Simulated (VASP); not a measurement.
Here is a VASP 6.6.1 calculation.

File INCAR:

```
AGGAC    = 0.0          
ALGO     = Normal         # electronic algorithm
EDIFF    = 1E-7           # SCF threshold, eV
ENCUT    = 520            # plane-wave cutoff, eV
GGA      = CX             # functional
ICORELEVEL= 1            
ISIF     = 2              # what is computed and relaxed
ISMEAR   = 1              # smearing method
LASPH    = True           # aspherical terms in the spheres
LCHARG   = False          # write CHGCAR
LREAL    = False          # projectors in reciprocal space
LUSE_VDW = True         
LWAVE    = False          # write WAVECAR
NELM     = 80             # most SCF steps
PREC     = Accurate       # precision mode
SIGMA    = 0.2            # smearing width, eV
```

Contents of Al2Os.cif:

```cif
data_Al2Os
_cell_length_a 3.15532682
_cell_length_b 3.15532682
_cell_length_c 8.30254028
_cell_angle_alpha 90.00000000
_cell_angle_beta 90.00000000
_cell_angle_gamma 90.00000000
_space_group_name_H-M_alt 'I4/mmm'
_space_group_name_Hall '-I 4 2'
_space_group_IT_number 139
loop_
_space_group_symop_operation_xyz
'x,y,z'
'-x,-y,-z'
'-y,x,z'
'y,-x,-z'
'-x,-y,z'
'x,y,-z'
'y,-x,z'
'-y,x,-z'
'x,-y,-z'
'-x,y,z'
'-y,-x,-z'
'y,x,z'
'-x,y,-z'
'x,-y,z'
'y,x,-z'
'-y,-x,z'
'x+1/2,y+1/2,z+1/2'
'-x+1/2,-y+1/2,-z+1/2'
'-y+1/2,x+1/2,z+1/2'
'y+1/2,-x+1/2,-z+1/2'
'-x+1/2,-y+1/2,z+1/2'
'x+1/2,y+1/2,-z+1/2'
'y+1/2,-x+1/2,z+1/2'
'-y+1/2,x+1/2,-z+1/2'
'x+1/2,-y+1/2,-z+1/2'
'-x+1/2,y+1/2,z+1/2'
'-y+1/2,-x+1/2,-z+1/2'
'y+1/2,x+1/2,z+1/2'
'-x+1/2,y+1/2,-z+1/2'
'x+1/2,-y+1/2,z+1/2'
'y+1/2,x+1/2,-z+1/2'
'-y+1/2,-x+1/2,z+1/2'
loop_
_atom_site_label
_atom_site_type_symbol
_atom_site_symmetry_multiplicity
_atom_site_Wyckoff_symbol
_atom_site_fract_x
_atom_site_fract_y
_atom_site_fract_z
_atom_site_occupancy
Os1 Os 2 a 0.0000000000 0.0000000000 0.0000000000 1
Al1 Al 4 e 0.5000000000 0.5000000000 0.1613318600 1
```

KPOINTS

```
k-points
0
Gamma
  8 8 4
```

Contents of POSCAR:

```
Os Al
 1.0000000000000000
     3.1553268200000000    0.0000000000000000    0.0000000000000000
     0.0000000000000000    3.1553268200000000    0.0000000000000000
     0.0000000000000000    0.0000000000000000    8.3025402800000005
 Os  Al 
   2   4
Cartesian
  0.0000000000000000  0.0000000000000000  0.0000000000000000
  1.5776634100000000  1.5776634100000000  4.1512701400000003
  1.5776634100000000  1.5776634100000000  1.3394642660973208
  1.5776634100000000  1.5776634100000000  6.9630760139026799
  0.0000000000000000  0.0000000000000000  5.4907344060973209
  0.0000000000000000  0.0000000000000000  2.8118058739026792
```

Potentials or basis: VASP PAW PBE potentials, release 64 (Os, Al).

Run with:

```bash
$ ase convert -i cif -o vasp Al2Os.cif POSCAR
$ cat potpaw_PBE.64/Os/POTCAR potpaw_PBE.64/Al/POTCAR > POTCAR
$ mpirun -np 1 vasp_std > vasp.out
```

Q: Estimate the pressure.

A: 1.7 GPa.

Q: Estimate the largest force.

A: 0.063 eV/Å.

Forces in eV/Å, atoms in the order of the input:
```
Os   0.000  0.000  0.000
Os   0.000  0.000  0.000
Al   0.000  0.000  0.063
Al   0.000  0.000 -0.063
Al   0.000  0.000  0.063
Al   0.000  0.000 -0.063
```

Caveat: the PAW data sets were made with another functional, which shifts forces and pressure a little.

The VASP run behind this (6 atoms in its input) took 2.6 min on one MPI rank of AMD EPYC 7R43 (Zen 3). The host was shared, so the time is rough.
